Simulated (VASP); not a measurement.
# HfOs (P4/mmm) in VASP: notebook

Runs on HfOs. Level: PBEsol. Tasks: single point.

All numbers are computed with VASP 6.6.1; they aren't measurements. Logs are shortened: lines on timing, memory, paths and dates and some standing lists are left out, and cuts for length are marked.

### 1 The cell of the first run

It takes space group P4/mmm (No. 123, tetragonal). The conventional cell has a = 2.968 Å, b = 2.968 Å, c = 3.858 Å, α = 90.00°, β = 90.00°, γ = 90.00°. Within 3.9 Å of Hf (site symmetry 4/mmm) lie 8 Os at 2.85 Å and 6 Hf at 2.97 to 3.86 Å. Within 3.9 Å of Os (site symmetry 4/mmm) lie 8 Hf at 2.85 Å and 6 Os at 2.97 to 3.86 Å.

### 2 Single point, PBEsol

Input file INCAR:

```
  PREC = Accurate
  ENCUT = 520
  EDIFF = 1E-6
  ISMEAR = 0
  SIGMA = 0.15
  LREAL = F
  LASPH = T
  NELM = 100
  ALGO = Fast
  ISIF = 2
  LWAVE = F
  LCHARG = F
  GGA = PS
  NBANDS = 16
```

Input file KPOINTS:

```
Automatic mesh
0
Gamma
  16 16 16
```

Input file POSCAR:

```
HfOs
1.0
    2.9677671994      0.0000000000      0.0000000000
    0.0000000000      2.9677671994      0.0000000000
    0.0000000000      0.0000000000      3.8580973592
Hf Os
1 1
Direct
    0.0000000000      0.0000000000      0.0000000000
    0.5000000000      0.5000000000      0.5000000000
```

Potentials or basis: VASP PAW PBE potentials, release 64 (Hf_pv, Os).

Run with:

```console
cat potpaw_PBE.64/Hf_pv/POTCAR potpaw_PBE.64/Os/POTCAR > POTCAR
mpirun -np 1 vasp_std > vasp.out
```

OUTCAR:

```text
PREC = Accurate
   ENCUT = 520
   EDIFF = 1E-6
   ISMEAR = 0
   LREAL = F
   LASPH = T
   NELM = 100
   ISIF = 2
   GGA = PS

 ion  position               nearest neighbor table
   1  0.000  0.000  0.000-   2 2.85   2 2.85   2 2.85   2 2.85   2 2.85   2 2.85   2 2.85   2 2.85

   2  0.500  0.500  0.500-   1 2.85   1 2.85   1 2.85   1 2.85   1 2.85   1 2.85   1 2.85   1 2.85

  LATTYP: Found a simple tetragonal cell.
 ALAT       =     2.9677671994
 C/A-ratio  =     1.3000000000

  Lattice vectors:

 A1 = (   2.9677671994,   0.0000000000,   0.0000000000)
 A2 = (   0.0000000000,   2.9677671994,   0.0000000000)
 A3 = (   0.0000000000,   0.0000000000,   3.8580973592)

Analysis of symmetry for initial positions (statically):
=====================================================================
 Subroutine PRICEL returns:
 Original cell was already a primitive cell.

 Routine SETGRP: Setting up the symmetry group for a
 simple tetragonal supercell.

 Subroutine GETGRP returns: Found 16 space group operations
 (whereof 16 operations were pure point group operations)
 out of a pool of 16 trial point group operations.

The static configuration has the point symmetry D_4h.

Analysis of symmetry for dynamics (positions and initial velocities):
=====================================================================
 Subroutine PRICEL returns:
 Original cell was already a primitive cell.

 Routine SETGRP: Setting up the symmetry group for a
 simple tetragonal supercell.

 Subroutine GETGRP returns: Found 16 space group operations
 (whereof 16 operations were pure point group operations)
 out of a pool of 16 trial point group operations.

The dynamic configuration has the point symmetry D_4h.

 Subroutine INISYM returns: Found 16 space group operations
 (whereof 16 operations are pure point group operations),
 and found     1 'primitive' translations

----------------------------------------------------------------------------------------

                                     Primitive cell

  volume of cell :      33.9807

  direct lattice vectors                    reciprocal lattice vectors
     2.967767199  0.000000000  0.000000000     0.336953653  0.000000000  0.000000000
     0.000000000  2.967767199  0.000000000     0.000000000  0.336953653  0.000000000
     0.000000000  0.000000000  3.858097359     0.000000000  0.000000000  0.259195118

  length of vectors
     2.967767199  2.967767199  3.858097359     0.336953653  0.336953653  0.259195118

  position of ions in fractional coordinates (direct lattice)
     0.000000000  0.000000000  0.000000000
     0.500000000  0.500000000  0.500000000

  ion indices of the primitive-cell ions
   primitive index   ion index
                 1           1
                 2           2

----------------------------------------------------------------------------------------

 KPOINTS: Automatic mesh

Automatic generation of k-mesh.
 Grid dimensions read from file:
 generate k-points for:   16   16   16

 Generating k-lattice:

  Cartesian coordinates                     Fractional coordinates (reciprocal lattice)
     0.021059603  0.000000000  0.000000000     0.062500000  0.000000000  0.000000000
     0.000000000  0.021059603  0.000000000     0.000000000  0.062500000  0.000000000
     0.000000000  0.000000000  0.016199695     0.000000000  0.000000000  0.062500000

  Length of vectors
     0.021059603  0.021059603  0.016199695

  Shift w.r.t. Gamma in fractional coordinates (k-lattice)
     0.000000000  0.000000000  0.000000000

 Subroutine IBZKPT returns following result:
 ===========================================

 Found    405 irreducible k-points:

 Following reciprocal coordinates:
            Coordinates               Weight
  0.000000  0.000000  0.000000      1.000000
  0.062500  0.000000  0.000000      4.000000
  0.125000  0.000000  0.000000      4.000000
  0.187500  0.000000  0.000000      4.000000
  0.250000  0.000000  0.000000      4.000000
  0.312500  0.000000  0.000000      4.000000
[... 16 lines left out ...]
  0.437500  0.125000  0.000000      8.000000
  0.500000  0.125000  0.000000      4.000000
 [... further k-points ...]
   k-points           NKPTS =    405   k-points in BZ     NKDIM =    405   number of bands    NBANDS=     16
   number of dos      NEDOS =    301   number of ions     NIONS =      2
   total plane-waves  NPLWV =  17280
   dimension x,y,z NGX =    24 NGY =   24 NGZ =   30
   dimension x,y,z NGXF=    48 NGYF=   48 NGZF=   60
   ions per type =               1   1
   NGX,Y,Z   is equivalent  to a cutoff of  13.44, 13.44, 12.93 a.u.
   NGXF,Y,Z  is equivalent  to a cutoff of  26.89, 26.89, 25.85 a.u.
 SYSTEM =  unknown system
   PREC   = accura    normal or accurate (medium, high low for compatibility)
   ISTART =      0    job   : 0-new  1-cont  2-samecut
   ICHARG =      2    charge: 1-file 2-atom 10-const
   ISPIN  =      1    spin polarized calculation?
   LNONCOLLINEAR =      F non collinear calculations
   LSORBIT =      F    spin-orbit coupling
   LASPH  =      T    aspherical Exc in radial PAW
   ENCUT  =  520.0 eV  38.22 Ry    6.18 a.u.   5.52  5.52  7.17*2*pi/ulx,y,z
   NELM   =    100;   NELMIN=  2; NELMDL= -5     # of ELM steps
   EDIFF  = 0.1E-05   stopping-criterion for ELM
   LREAL  =      F    real-space projection
[... 7 lines left out ...]
   TEBEG  =    0.0;   TEEND  =   0.0 temperature during run
   PSTRESS=    0.0 pullay stress
   NELECT =      18.0000    total number of electrons
   NUPDOWN=      -1.0000    fix difference up-down
   EMIN   =  10.00;   EMAX   =-10.00  energy-range for DOS
   EFERMI =   0.00;   METHOD = LEGACY
   ISMEAR =     0;   SIGMA  =   0.15  broadening in eV -4-tet -1-fermi 0-gaus
   EFERMI_NEDOS =   21; number of points for ismear=-14 and -15
   IALGO  =     68    algorithm
   IMIX   =      4    mixing-type and parameters
     AMIX     =   0.40;   BMIX     =  1.00
     AMIX_MAG =   1.60;   BMIX_MAG =  1.00
  volume/ion in A,a.u.               =      16.99       114.66
  Fermi-wavevector in a.u.,A,eV,Ry     =   1.324610  2.503150 23.872671  1.754592
  Thomas-Fermi vector in A             =   2.454132
   LORBIT       =      0    0 simple, 1 ext, 2 COOP (PROOUT), +10 PAW based schemes
   GGA     = PS    functional components
   LHFCALC =     F    Hartree Fock is set to
   AEXX    =    0.0000 exact exchange contribution
   IVDW    =     0    specifies the selected vdW correction
   LEPSILON=     F    determine dielectric tensor
   LRPA    =     F    only Hartree local field effects (RPA)
 non-spin polarized calculation
 RMM-DIIS sequential band-by-band and
 Gauss-broadening in eV      SIGMA  =   0.15
  energy-cutoff  :      520.00
  volume of cell :       33.98
 maximum number of plane-waves:       942
 NGX is ok and might be reduce to    24
   NGX = 11   NGY = 11   NGZ = 15

 number of electron      18.0000001 magnetization

 Free energy of the ion-electron system (eV)
  ---------------------------------------------------
  ext. energy  EPLUGINS =         0.00000000
  ---------------------------------------------------
  free energy    TOTEN  =       -23.36333689 eV

  energy without entropy =      -23.34790245  energy(sigma->0) =      -23.35561967

 E-fermi :   6.5482     XC(G=0): -12.8682

 val. band max:        6.5460607391   @ k =   0.3750   0.0000   0.0625
 cond. band min:       6.5551548970   @ k =   0.5000   0.4375   0.3125
 fundamental gap:      0.0090941579
 Fermi energy:         6.5482413493

 k-point     1 :       0.0000    0.0000    0.0000
  band No.  band energies     occupation
      1     -23.5610      2.00000
      2     -23.2921      2.00000
      3     -23.2921      2.00000
      4      -2.0864      2.00000
      5       1.3887      2.00000
      6       1.9982      2.00000
[... 8 lines left out ...]
     15      13.2337      0.00000
     16      17.4905      0.00000

 k-point     2 :       0.0625    0.0000    0.0000
  band No.  band energies     occupation
      1     -23.5585      2.00000
      2     -23.3261      2.00000
      3     -23.2896      2.00000
      4      -1.9789      2.00000
      5       1.4655      2.00000
      6       2.0688      2.00000
[... 8 lines left out ...]
     15      13.7969      0.00000
     16      16.9313      0.00000

 k-point     3 :       0.1250    0.0000    0.0000
  band No.  band energies     occupation
      1     -23.5514      2.00000
      2     -23.4217      2.00000
      3     -23.2822      2.00000
      4      -1.6642      2.00000
      5       1.6738      2.00000
      6       2.2852      2.00000
[... 8 lines left out ...]
     15      14.9195      0.00000
     16      15.8075      0.00000

 k-point     4 :       0.1875    0.0000    0.0000
  band No.  band energies     occupation
      1     -23.5621      2.00000
      2     -23.5409      2.00000
      3     -23.2711      2.00000
      4      -1.1642      2.00000
      5       1.9650      2.00000
      6       2.6415      2.00000
[... 8 lines left out ...]
     15      14.6472      0.00000
     16      16.2123      0.00000

 k-point     5 :       0.2500    0.0000    0.0000
  band No.  band energies     occupation
      1     -23.7235      2.00000
      2     -23.5283      2.00000
      3     -23.2580      2.00000
      4      -0.5125      2.00000
      5       2.3029      2.00000
      6       3.0776      2.00000
[... 8 lines left out ...]
     15      13.7368      0.00000
     16      17.5863      0.00000

 k-point     6 :       0.3125    0.0000    0.0000
  band No.  band energies     occupation
      1     -23.8809      2.00000
      2     -23.5158      2.00000
      3     -23.2448      2.00000
      4       0.2468      2.00000
      5       2.6636      2.00000
      6       3.4733      2.00000
[... 8 lines left out ...]
     15      13.4171      0.00000
     16      19.0081      0.00000
[... 267 lines left out ...]
 k-point    21 :       0.3125    0.1250    0.0000
  band No.  band energies     occupation
      1     -23.8642      2.00000
      2     -23.5024      2.00000
      3     -23.3663      2.00000
      4       0.5387      2.00000
      5       2.9141      2.00000
      6       3.5640      2.00000
[... 8 lines left out ...]
     15      14.1789      0.00000
     16      18.9227      0.00000

 k-point    22 :       0.3750    0.1250    0.0000
  band No.  band energies     occupation
      1     -23.9930      2.00000
      2     -23.4908      2.00000
      3     -23.3535      2.00000
      4       1.2801      2.00000
      5       3.2485      2.00000
      6       3.5739      2.00000
[... 8 lines left out ...]
     15      14.2289      0.00000
     16      19.6213      0.00000

 k-point    23 :       0.4375    0.1250    0.0000
  band No.  band energies     occupation
      1     -24.0776      2.00000
      2     -23.4831      2.00000
      3     -23.3449      2.00000
      4       1.9910      2.00000
      5       3.2445      2.00000
      6       3.5753      2.00000
[... 8 lines left out ...]
     15      14.8886      0.00000
     16      19.2585      0.00000

 k-point    24 :       0.5000    0.1250    0.0000
  band No.  band energies     occupation
      1     -24.1070      2.00000
      2     -23.4803      2.00000
      3     -23.3419      2.00000
      4       2.4612      2.00000
      5       2.9171      2.00000
      6       3.6899      2.00000
[... 8 lines left out ...]
     15      15.3380      0.00000
     16      18.9893      0.00000

 [... further k-points ...]
[... 5 lines left out ...]
  --------------------------------------------------------------------------------------
  -------------------------------------------------------------------------------------
  Total        1.7136027      1.7136027     -4.7001084      0.0000000      0.0000000      0.0000000
  in kB       80.7956303     80.7956303   -221.6080923      0.0000000      0.0000000      0.0000000
  external PRESSURE =     -20.0056106 kB  Pullay stress =       0.0000000 kB

 VOLUME and BASIS-vectors are now :
 -----------------------------------------------------------------------------
  energy-cutoff  :      520.00
  volume of cell :       33.98
      direct lattice vectors                 reciprocal lattice vectors
     2.967767199  0.000000000  0.000000000     0.336953653  0.000000000  0.000000000
     0.000000000  2.967767199  0.000000000     0.000000000  0.336953653  0.000000000
     0.000000000  0.000000000  3.858097359     0.000000000  0.000000000  0.259195118

 POSITION                                       TOTAL-FORCE (eV/Angst)
 -----------------------------------------------------------------------------------
      0.00000      0.00000      0.00000         0.000000      0.000000      0.000000
      1.48388      1.48388      1.92905         0.000000      0.000000      0.000000
 -----------------------------------------------------------------------------------
    total drift:                                0.000000      0.000000     -0.000000

  FREE ENERGIE OF THE ION-ELECTRON SYSTEM (eV)
  ---------------------------------------------------
  free  energy   TOTEN  =       -23.3633368936 eV

  energy  without entropy=      -23.3479024542  energy(sigma->0) =      -23.35561967
```

Wall time 66 s (1 thread of Intel Xeon 6975P-C (Granite Rapids), shared host); peak memory 0.34 GiB.

Results:

```
Free energy            : -23.3633 eV
Pressure               : -2.0 GPa
Band gap on the k mesh : zero (bands 9 and 10 overlap by 3.43 eV)
```

Caveat: the stress differs along the axes, from -22 to 8 GPa; the PAW data sets were made with another functional, which shifts forces and pressure a little; spin-orbit coupling is left out, which moves the levels of the heavy elements.

### 3 Single point, PBEsol

Input file INCAR:

```
SYSTEM = HfOs
PREC = Accurate
ENCUT = 520
EDIFF = 1E-6
ISMEAR = 0
SIGMA = 0.15
LREAL = .FALSE.
LASPH = .TRUE.
NELM = 100
ALGO = Fast
ISIF = 2
LWAVE = .FALSE.
LCHARG = .FALSE.
GGA = PS
NBANDS = 16
```

Input file KPOINTS:

```
Automatic mesh
0
G
  16 16 16
  0 0 0
```

Input file POSCAR:

```
HfOs
1.0
    3.3302870778      0.0000000000      0.0000000000
    0.0000000000      3.3302870778      0.0000000000
    0.0000000000      0.0000000000      3.0638641116
Hf Os
1 1
Direct
    0.0000000000      0.0000000000      0.0000000000
    0.5000000000      0.5000000000      0.5000000000
```

Potentials or basis: VASP PAW PBE potentials, release 64 (Hf_pv, Os).

Run with:

```console
cat potpaw_PBE.64/Hf_pv/POTCAR potpaw_PBE.64/Os/POTCAR > POTCAR
mpirun -np 1 vasp_std > vasp.out
```

Run time: 83 s. Hardware: 1 thread of Intel Xeon 6975P-C (Granite Rapids), shared host; peak memory 0.35 GiB.

It converged, with:

* Free energy: -23.9906 eV
* Pressure: -3.6 GPa
* Band gap on the k mesh: zero (bands 9 and 10 overlap by 1.72 eV)

Stress tensor (GPa, compression positive):
```
-11.94   0.00   0.00
  0.00 -11.94   0.00
  0.00   0.00  13.19
```

Levels at points of the mesh, in eV from the Fermi level:
```tsv
k point	band 5	band 6	band 7	band 8	band 9	band 10	band 11	band 12	band 13	band 14
(0.00, 0.00, 0.00)	-5.38	-5.17	-2.07	-1.16	-1.16	1.79	3.14	6.11	6.11	6.22
(0.50, 0.00, 0.00)	-4.68	-3.60	-1.87	-1.22	-1.08	-0.38	0.59	1.15	2.24	4.44
(0.50, 0.50, 0.00)	-5.60	-2.60	-2.60	-0.03	0.19	0.50	0.50	2.27	5.61	6.41
(0.00, 0.00, 0.50)	-4.03	-3.39	-1.99	-1.99	-0.89	-0.60	0.82	0.82	2.25	3.86
(0.50, 0.00, 0.50)	-5.52	-3.60	-3.57	0.26	1.12	1.16	1.73	3.69	6.10	6.54
(0.50, 0.50, 0.50)	-3.26	-2.92	-2.23	-2.23	-1.60	0.36	0.86	4.57	5.98	6.35
```

Caveat: the stress differs along the axes, from -12 to 13 GPa; the PAW data sets were made with another functional, which shifts forces and pressure a little; spin-orbit coupling is left out, which moves the levels of the heavy elements.

### 4 Single point, PBEsol

Input file INCAR:

```
SYSTEM = HfOs
  PREC = Accurate
  ENCUT = 520
  EDIFF = 1E-6
  ISMEAR = 0
  SIGMA = 0.15
  LREAL = .FALSE.
  LASPH = .TRUE.
  NELM = 100
  ALGO = Fast
  ISIF = 2
  LWAVE = .FALSE.
  LCHARG = .FALSE.
  GGA = PS
  NBANDS = 16
```

Input file KPOINTS:

```
regular mesh
0
G
  16 16 16
  0 0 0
```

Input file POSCAR:

```
HfOs
1.0
    3.1377142226      0.0000000000      0.0000000000
    0.0000000000      3.1377142226      0.0000000000
    0.0000000000      0.0000000000      3.4514856449
Hf Os
1 1
Direct
    0.0000000000      0.0000000000      0.0000000000
    0.5000000000      0.5000000000      0.5000000000
```

Run with:

```console
cat potpaw_PBE.64/Hf_pv/POTCAR potpaw_PBE.64/Os/POTCAR > POTCAR
mpirun -np 1 vasp_std > vasp.out
```

Run time: 62 s. Hardware: 1 thread of Intel Xeon 6975P-C (Granite Rapids), shared host; peak memory 0.35 GiB.

It converged, with:

* Free energy: -23.9807 eV
* Pressure: -3.5 GPa
* Band gap on the k mesh: zero (bands 9 and 10 overlap by 2.05 eV)

Stress tensor (GPa, compression positive):
```
  3.11   0.00   0.00
  0.00   3.11   0.00
  0.00   0.00 -16.82
```

Levels at points of the mesh, in eV from the Fermi level:
```tsv
k point	band 7	band 8	band 9	band 10	band 11	band 12
(0.00, 0.00, 0.00)	-1.56	-1.56	-0.68	1.92	3.26	6.21
(0.50, 0.00, 0.00)	-1.98	-1.32	-0.63	-0.51	0.68	1.82
(0.50, 0.50, 0.00)	-3.77	1.24	1.54	1.54	1.77	4.62
(0.00, 0.00, 0.50)	-1.22	-1.22	-1.07	-0.03	0.19	2.17
(0.50, 0.00, 0.50)	-2.71	-0.20	0.84	0.89	1.35	2.72
(0.50, 0.50, 0.50)	-2.30	-1.65	-1.65	0.35	1.29	4.75
```

Caveat: the stress differs along the axes, from -17 to 3 GPa; the PAW data sets were made with another functional, which shifts forces and pressure a little; spin-orbit coupling is left out, which moves the levels of the heavy elements.

### 5 Summary

```csv
cell,gap on the mesh (eV),pressure (GPa)
"a = 2.968, b = 2.968, c = 3.858 Å, 2 atoms",none,-2.0
"a = 3.330, b = 3.330, c = 3.064 Å, 2 atoms",none,-3.6
"a = 3.138, b = 3.138, c = 3.451 Å, 2 atoms",none,-3.5
```

Alike in all rows: task single point; level PBEsol; potentials or basis VASP PAW PBE potentials, release 64 (Hf_pv, Os); no spin polarisation; k mesh 16 × 16 × 16; cutoff (eV) 520; smearing gaussian 0.15 eV.

Caveats: the PAW data sets were made with another functional, which shifts forces and pressure a little; spin-orbit coupling is left out, which moves the levels of the heavy elements; the stress differs along the axes, from -22 to 8 GPa (at least some runs); the stress differs along the axes, from -12 to 13 GPa (at least some runs); the stress differs along the axes, from -17 to 3 GPa (at least some runs).

Absolute energies hang on the potentials; compare differences alone.
